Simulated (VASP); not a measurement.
# CuSnF6 (R-3) in VASP: single point with r2SCAN+U

Aim: the single point of CuSnF6 with r2SCAN+U.

Everything below comes from runs of VASP 6.6.1. Logs are shortened: lines on timing, memory, paths and dates and some standing lists are left out, and cuts for length are marked.

**1. The cell of the first run**

The structure is trigonal, space group R-3 (No. 148). The conventional cell has a = 5.070 Å, b = 5.070 Å, c = 13.657 Å, α = 90.00°, β = 90.00°, γ = 120.00°. F (site symmetry 1) has 1 Sn at 1.94 Å and 1 Cu at 2.31 Å and 1 F at 2.52 Å within 2.6 Å. Within 3.0 Å of Cu (site symmetry -3) lie 6 F at 2.31 Å. Sn (site symmetry -3) has 6 F at 1.94 Å within 2.6 Å.

**2. Single point, r2SCAN+U**

Input file POSCAR:

```
CuSnF6
1.0
    2.5348345300      1.4634840000      4.5524936400
   -2.5348345300      1.4634840000      4.5524936400
    0.0000000000     -2.9269778800      4.5524936400
F Cu Sn
6 1 1
Direct
    0.4210000000      0.8090000000      0.0190000000
    0.0190000000      0.4210000000      0.8090000000
    0.8090000000      0.0190000000      0.4210000000
    0.5790000000      0.1910000000      0.9810000000
    0.9810000000      0.5790000000      0.1910000000
    0.1910000000      0.9810000000      0.5790000000
    0.5000000000      0.5000000000      0.5000000000
    0.0000000000      0.0000000000      0.0000000000
```

Input file INCAR.step1:

```
PREC = Accurate
ENCUT = 520
ISMEAR = -1
SIGMA = 0.1
LREAL = False
LASPH = True
NELM = 150
LMAXMIX = 4
LDAU = True
LDAUTYPE = 2
LDAUL = -1 2 -1
LDAUU = 0 1.35 0
LDAUJ = 0 0 0
NBANDS = 44
GGA = PE
ALGO = Normal
EDIFF = 1E-4
LWAVE = True
LCHARG = False
```

Input file INCAR.step2:

```
PREC = Accurate
ENCUT = 520
EDIFF = 1E-7
ISMEAR = -1
SIGMA = 0.1
LREAL = False
LASPH = True
NELM = 150
ALGO = Normal
ISIF = 2
LWAVE = False
LCHARG = True
LMAXMIX = 4
LDAU = True
LDAUTYPE = 2
LDAUL = -1 2 -1
LDAUU = 0 1.35 0
LDAUJ = 0 0 0
LDAUPRINT = 1
METAGGA = R2SCAN
LMIXTAU = True
LELF = True
LVHAR = True
NBANDS = 44
ISTART = 1
```

Input file KPOINTS:

```
regular mesh
0
Gamma
  4 4 4
```

Potentials or basis: VASP PAW PBE potentials, release 64 (F, Cu, Sn_d).

Started as:

```console
> cat potpaw_PBE.64/F/POTCAR potpaw_PBE.64/Cu/POTCAR potpaw_PBE.64/Sn_d/POTCAR > POTCAR
> cp INCAR.step1 INCAR
> mpirun -np 1 vasp_std > vasp.out
> cp INCAR.step2 INCAR
> mpirun -np 1 vasp_std > vasp.out
```

OUTCAR:

```text
PREC = Accurate
   ENCUT = 520
   EDIFF = 1E-7
   ISMEAR = -1
   LREAL = False
   LASPH = True
   NELM = 150
   ISIF = 2
   METAGGA = R2SCAN
   ISTART = 1

 ion  position               nearest neighbor table
   1  0.421  0.809  0.019-   8 1.94   7 2.31
   2  0.019  0.421  0.809-   8 1.94   7 2.31
   3  0.809  0.019  0.421-   8 1.94   7 2.31
   4  0.579  0.191  0.981-   8 1.94   7 2.31
   5  0.981  0.579  0.191-   8 1.94   7 2.31
   6  0.191  0.981  0.579-   8 1.94   7 2.31
   7  0.500  0.500  0.500-   2 2.31   5 2.31   3 2.31   6 2.31   1 2.31   4 2.31
   8  0.000  0.000  0.000-   2 1.94   5 1.94   4 1.94   1 1.94   3 1.94   6 1.94

  LATTYP: Found a trigonal (rhomboedric) cell.
 ALAT       =     5.4122425902
 COS(alpha) =     0.5612928468

  Lattice vectors:

 A1 = (   2.5348345300,   1.4634840000,   4.5524936400)
 A2 = (  -2.5348345300,   1.4634840000,   4.5524936400)
 A3 = (   0.0000000000,  -2.9269778800,   4.5524936400)

Analysis of symmetry for initial positions (statically):
=====================================================================
 Subroutine PRICEL returns:
 Original cell was already a primitive cell.

 Routine SETGRP: Setting up the symmetry group for a
 trigonal (rhombohedral) supercell.

 Subroutine GETGRP returns: Found  6 space group operations
 (whereof  6 operations were pure point group operations)
 out of a pool of 12 trial point group operations.

The static configuration has the point symmetry S_6 .

Analysis of symmetry for dynamics (positions and initial velocities):
=====================================================================
 Subroutine PRICEL returns:
 Original cell was already a primitive cell.

 Routine SETGRP: Setting up the symmetry group for a
 trigonal (rhombohedral) supercell.

 Subroutine GETGRP returns: Found  6 space group operations
 (whereof  6 operations were pure point group operations)
 out of a pool of 12 trial point group operations.

The dynamic configuration has the point symmetry S_6 .

 Subroutine INISYM returns: Found  6 space group operations
 (whereof  6 operations are pure point group operations),
 and found     1 'primitive' translations

----------------------------------------------------------------------------------------

                                     Primitive cell

  volume of cell :     101.3303

  direct lattice vectors                    reciprocal lattice vectors
     2.534834530  1.463484000  4.552493640     0.197251534  0.113883235  0.073220027
    -2.534834530  1.463484000  4.552493640    -0.197251534  0.113883235  0.073220027
     0.000000000 -2.926977880  4.552493640     0.000000000 -0.227766469  0.073219780

  length of vectors
     5.412242590  5.412242590  5.412245177     0.239246173  0.239246173  0.239246109

  position of ions in fractional coordinates (direct lattice)
     0.421000000  0.809000000  0.019000000
     0.019000000  0.421000000  0.809000000
     0.809000000  0.019000000  0.421000000
     0.579000000  0.191000000  0.981000000
     0.981000000  0.579000000  0.191000000
     0.191000000  0.981000000  0.579000000
     0.500000000  0.500000000  0.500000000
     0.000000000  0.000000000  0.000000000

  ion indices of the primitive-cell ions
   primitive index   ion index
                 1           1
                 2           2
                 3           3
                 4           4
                 5           5
                 6           6
                 7           7
[... 51 lines left out ...]
   NGXF,Y,Z  is equivalent  to a cutoff of  24.57, 24.57, 24.57 a.u.
 SYSTEM =  unknown system
   PREC   = accura    normal or accurate (medium, high low for compatibility)
   ISTART =      1    job   : 0-new  1-cont  2-samecut
   ICHARG =      0    charge: 1-file 2-atom 10-const
   ISPIN  =      1    spin polarized calculation?
   LNONCOLLINEAR =      F non collinear calculations
   LSORBIT =      F    spin-orbit coupling
   LASPH  =      T    aspherical Exc in radial PAW
   ENCUT  =  520.0 eV  38.22 Ry    6.18 a.u.  10.06 10.06 10.06*2*pi/ulx,y,z
   NELM   =    150;   NELMIN=  2; NELMDL=  0     # of ELM steps
   EDIFF  = 0.1E-06   stopping-criterion for ELM
   LREAL  =      F    real-space projection
   EDIFFG = 0.1E-05   stopping-criterion for IOM
   NSW    =      0    number of steps for IOM
   IBRION =     -1    ionic relax: 0-MD 1-quasi-New 2-CG
   NFREE  =      0    steps in history (QN), initial steepest desc. (CG)
   ISIF   =      2    stress and relaxation
   ISYM   =      2    0-nonsym 1-usesym 2-fastsym
   POTIM  = 0.5000    time-step for ionic-motion
   TEBEG  =    0.0;   TEEND  =   0.0 temperature during run
   PSTRESS=    0.0 pullay stress
   NELECT =      67.0000    total number of electrons
   NUPDOWN=      -1.0000    fix difference up-down
   EMIN   =  10.00;   EMAX   =-10.00  energy-range for DOS
   EFERMI =   0.00;   METHOD = LEGACY
   ISMEAR =    -1;   SIGMA  =   0.10  broadening in eV -4-tet -1-fermi 0-gaus
   EFERMI_NEDOS =   21; number of points for ismear=-14 and -15
   IALGO  =     38    algorithm
   IMIX   =      4    mixing-type and parameters
     AMIX     =   0.40;   BMIX     =  1.00
     AMIX_MAG =   1.60;   BMIX_MAG =  1.00
  volume/ion in A,a.u.               =      12.67        85.48
  Fermi-wavevector in a.u.,A,eV,Ry     =   1.426221  2.695166 27.675682  2.034105
  Thomas-Fermi vector in A             =   2.546521
   LORBIT       =      0    0 simple, 1 ext, 2 COOP (PROOUT), +10 PAW based schemes
 LDA+U is selected, type is set to LDAUTYPE =  2
   angular momentum for each species LDAUL =    -1    2   -1
   U (eV)           for each species LDAUU =   0.0  1.4  0.0
   J (eV)           for each species LDAUJ =   0.0  0.0  0.0
   METAGGA = R2SCAN    functional components
   LHFCALC =     F    Hartree Fock is set to
   AEXX    =    0.0000 exact exchange contribution
   IVDW    =     0    specifies the selected vdW correction
   LEPSILON=     F    determine dielectric tensor
   LRPA    =     F    only Hartree local field effects (RPA)
 non-spin polarized calculation
  energy-cutoff  :      520.00
  volume of cell :      101.33
 maximum number of plane-waves:      2741
   NGX = 21   NGY = 21   NGZ = 21

atom =   7  type =  2  l = 2

 onsite density matrix

spin component  1

  0.9117 -0.0718 -0.0000  0.0089 -0.0000
 -0.0718  0.8810 -0.0000 -0.0000  0.0089
 -0.0000 -0.0000  0.9691 -0.0000 -0.0000
  0.0089 -0.0000 -0.0000  0.8810  0.0718
 -0.0000  0.0089 -0.0000  0.0718  0.9117

spin component  2

  0.9117 -0.0718 -0.0000  0.0089 -0.0000
 -0.0718  0.8810 -0.0000 -0.0000  0.0089
 -0.0000 -0.0000  0.9691 -0.0000 -0.0000
  0.0089 -0.0000 -0.0000  0.8810  0.0718
 -0.0000  0.0089 -0.0000  0.0718  0.9117

 occupancies and eigenvectors

  o =  0.8224  v = -0.4309 -0.5974 -0.0000 -0.4968  0.4590  0.0000  0.0000  0.0000  0.0000  0.0000      0.0000  0.0000  0.0000  0.0000  0.0000  0.0000  0.0000  0.0000  0.0000  0.0000
  o =  0.8224  v =  0.0000  0.0000  0.0000  0.0000  0.0000 -0.4309 -0.5974 -0.0000 -0.4968  0.4590      0.0000  0.0000  0.0000  0.0000  0.0000  0.0000  0.0000  0.0000  0.0000  0.0000
  o =  0.8224  v =  0.4590  0.4968  0.0000 -0.5974  0.4309  0.0000  0.0000  0.0000  0.0000  0.0000      0.0000  0.0000  0.0000  0.0000  0.0000  0.0000  0.0000  0.0000  0.0000  0.0000
  o =  0.8224  v =  0.0000  0.0000  0.0000  0.0000  0.0000  0.4590  0.4968  0.0000 -0.5974  0.4309      0.0000  0.0000  0.0000  0.0000  0.0000  0.0000  0.0000  0.0000  0.0000  0.0000
  o =  0.9691  v =  0.0000  0.0000  0.0000  0.0000  0.0000 -0.0002  0.0001  1.0000  0.0000  0.0001      0.0000  0.0000  0.0000  0.0000  0.0000  0.0000  0.0000  0.0000  0.0000  0.0000
  o =  0.9691  v = -0.0002  0.0001  1.0000  0.0000  0.0001  0.0000  0.0000  0.0000  0.0000  0.0000      0.0000  0.0000  0.0000  0.0000  0.0000  0.0000  0.0000  0.0000  0.0000  0.0000
  o =  0.9704  v =  0.5923 -0.4263  0.0001  0.4633  0.5028  0.0000  0.0000  0.0000  0.0000  0.0000      0.0000  0.0000  0.0000  0.0000  0.0000  0.0000  0.0000  0.0000  0.0000  0.0000
  o =  0.9704  v =  0.0000  0.0000  0.0000  0.0000  0.0000  0.5923 -0.4263  0.0001  0.4633  0.5028      0.0000  0.0000  0.0000  0.0000  0.0000  0.0000  0.0000  0.0000  0.0000  0.0000
  o =  0.9704  v =  0.0000  0.0000  0.0000  0.0000  0.0000 -0.5028  0.4633 -0.0002  0.4263  0.5923      0.0000  0.0000  0.0000  0.0000  0.0000  0.0000  0.0000  0.0000  0.0000  0.0000
  o =  0.9704  v = -0.5028  0.4633 -0.0002  0.4263  0.5923  0.0000  0.0000  0.0000  0.0000  0.0000      0.0000  0.0000  0.0000  0.0000  0.0000  0.0000  0.0000  0.0000  0.0000  0.0000

 number of electron      67.0000004 magnetization

 Free energy of the ion-electron system (eV)
  ---------------------------------------------------
  ext. energy  EPLUGINS =         0.00000000
  ---------------------------------------------------
  free energy    TOTEN  =       -69.91795587 eV

  energy without entropy =      -69.69571567  energy(sigma->0) =      -69.80683577

 E-fermi :  -0.4421     XC(G=0): -10.5092

 val. band max:       -0.4795368613   @ k =   0.5000   0.5000   0.0000
 cond. band min:       3.8485544962   @ k =   0.0000   0.0000   0.0000
 fundamental gap:      4.3280913575
 Fermi energy:        -0.4421002277

 k-point     1 :       0.0000    0.0000    0.0000
  band No.  band energies     occupation
      1     -23.3173      2.00000
      2     -23.2617      2.00000
      3     -23.2617      2.00000
      4     -22.4540      2.00000
      5     -22.3064      2.00000
      6     -22.3064      2.00000
[... 647 lines left out ...]
     43      15.2238      0.00000
     44      15.9736      0.00000

------------------------ aborting loop because EDIFF is reached ----------------------------------------

  FORCE on cell =-STRESS in cart. coord.  units (eV):
  Direction    XX          YY          ZZ          XY          YZ          ZX
  --------------------------------------------------------------------------------------
  -------------------------------------------------------------------------------------
  Total       -0.7752516     -0.7752515      2.6169096      0.0000067     -0.0000019      0.0000000
  in kB      -12.2578435    -12.2578418     41.3771088      0.0001060     -0.0000299      0.0000000
  external PRESSURE =       5.6204745 kB  Pullay stress =       0.0000000 kB

 VOLUME and BASIS-vectors are now :
 -----------------------------------------------------------------------------
  energy-cutoff  :      520.00
  volume of cell :      101.33
      direct lattice vectors                 reciprocal lattice vectors
     2.534834530  1.463484000  4.552493640     0.197251534  0.113883235  0.073220027
    -2.534834530  1.463484000  4.552493640    -0.197251534  0.113883235  0.073220027
     0.000000000 -2.926977880  4.552493640     0.000000000 -0.227766469  0.073219780

 POSITION                                       TOTAL-FORCE (eV/Angst)
 -----------------------------------------------------------------------------------
     -0.98352      1.74447      5.68606         1.253080     -1.101068      0.699254
     -1.01900     -1.72399      5.68606         0.327012      1.635732      0.699254
      2.00252     -0.02049      5.68606        -1.580092     -0.534666      0.699254
      0.98352     -1.74448      7.97142        -1.253080      1.101068     -0.699254
      1.01900      1.72398      7.97142        -0.327012     -1.635732     -0.699254
     -2.00252      0.02048      7.97142         1.580092      0.534666     -0.699254
      0.00000     -0.00000      6.82874        -0.000000      0.000000     -0.000000
      0.00000      0.00000      0.00000        -0.000000     -0.000000     -0.000000
 -----------------------------------------------------------------------------------
    total drift:                                0.000000     -0.000000      0.000000

  FREE ENERGIE OF THE ION-ELECTRON SYSTEM (eV)
  ---------------------------------------------------
  free  energy   TOTEN  =       -69.9179558653 eV

  energy  without entropy=      -69.6957156730  energy(sigma->0) =      -69.80683577
```

It took 15 min on 1 thread of AMD EPYC 7R13, shared host; peak memory 0.25 GiB.

What came out:

```yaml
Free_energy: -69.9180 eV
Pressure: 0.6 GPa
Largest_force: 1.809 eV/Å
```

Forces on the atoms (eV/Å):
```
F    1.253 -1.101  0.699
F    0.327  1.636  0.699
F   -1.580 -0.535  0.699
F   -1.253  1.101 -0.699
F   -0.327 -1.636 -0.699
F    1.580  0.535 -0.699
Cu   0.000  0.000  0.000
Sn   0.000  0.000  0.000
```

Stress tensor (GPa, compression positive):
```
-1.23  0.00  0.00
 0.00 -1.23  0.00
 0.00  0.00  4.14
```

Eigenvalues of the final occupation matrices:
```
    site  spin  trace               eigenvalues
site 7 d     1   4.55  0.82 0.82 0.97 0.97 0.97
site 7 d     2   4.55  0.82 0.82 0.97 0.97 0.97
```

Caveat: the k points lie up to 0.38 Å⁻¹ apart; the PAW data sets were made with another functional, which shifts forces and pressure a little; spin-orbit coupling is left out, which moves the levels of the heavy elements; an odd number of electrons without spin polarisation forces a metal; a magnetic or distorted state may lie lower; U without spin polarisation on a metal has little footing.
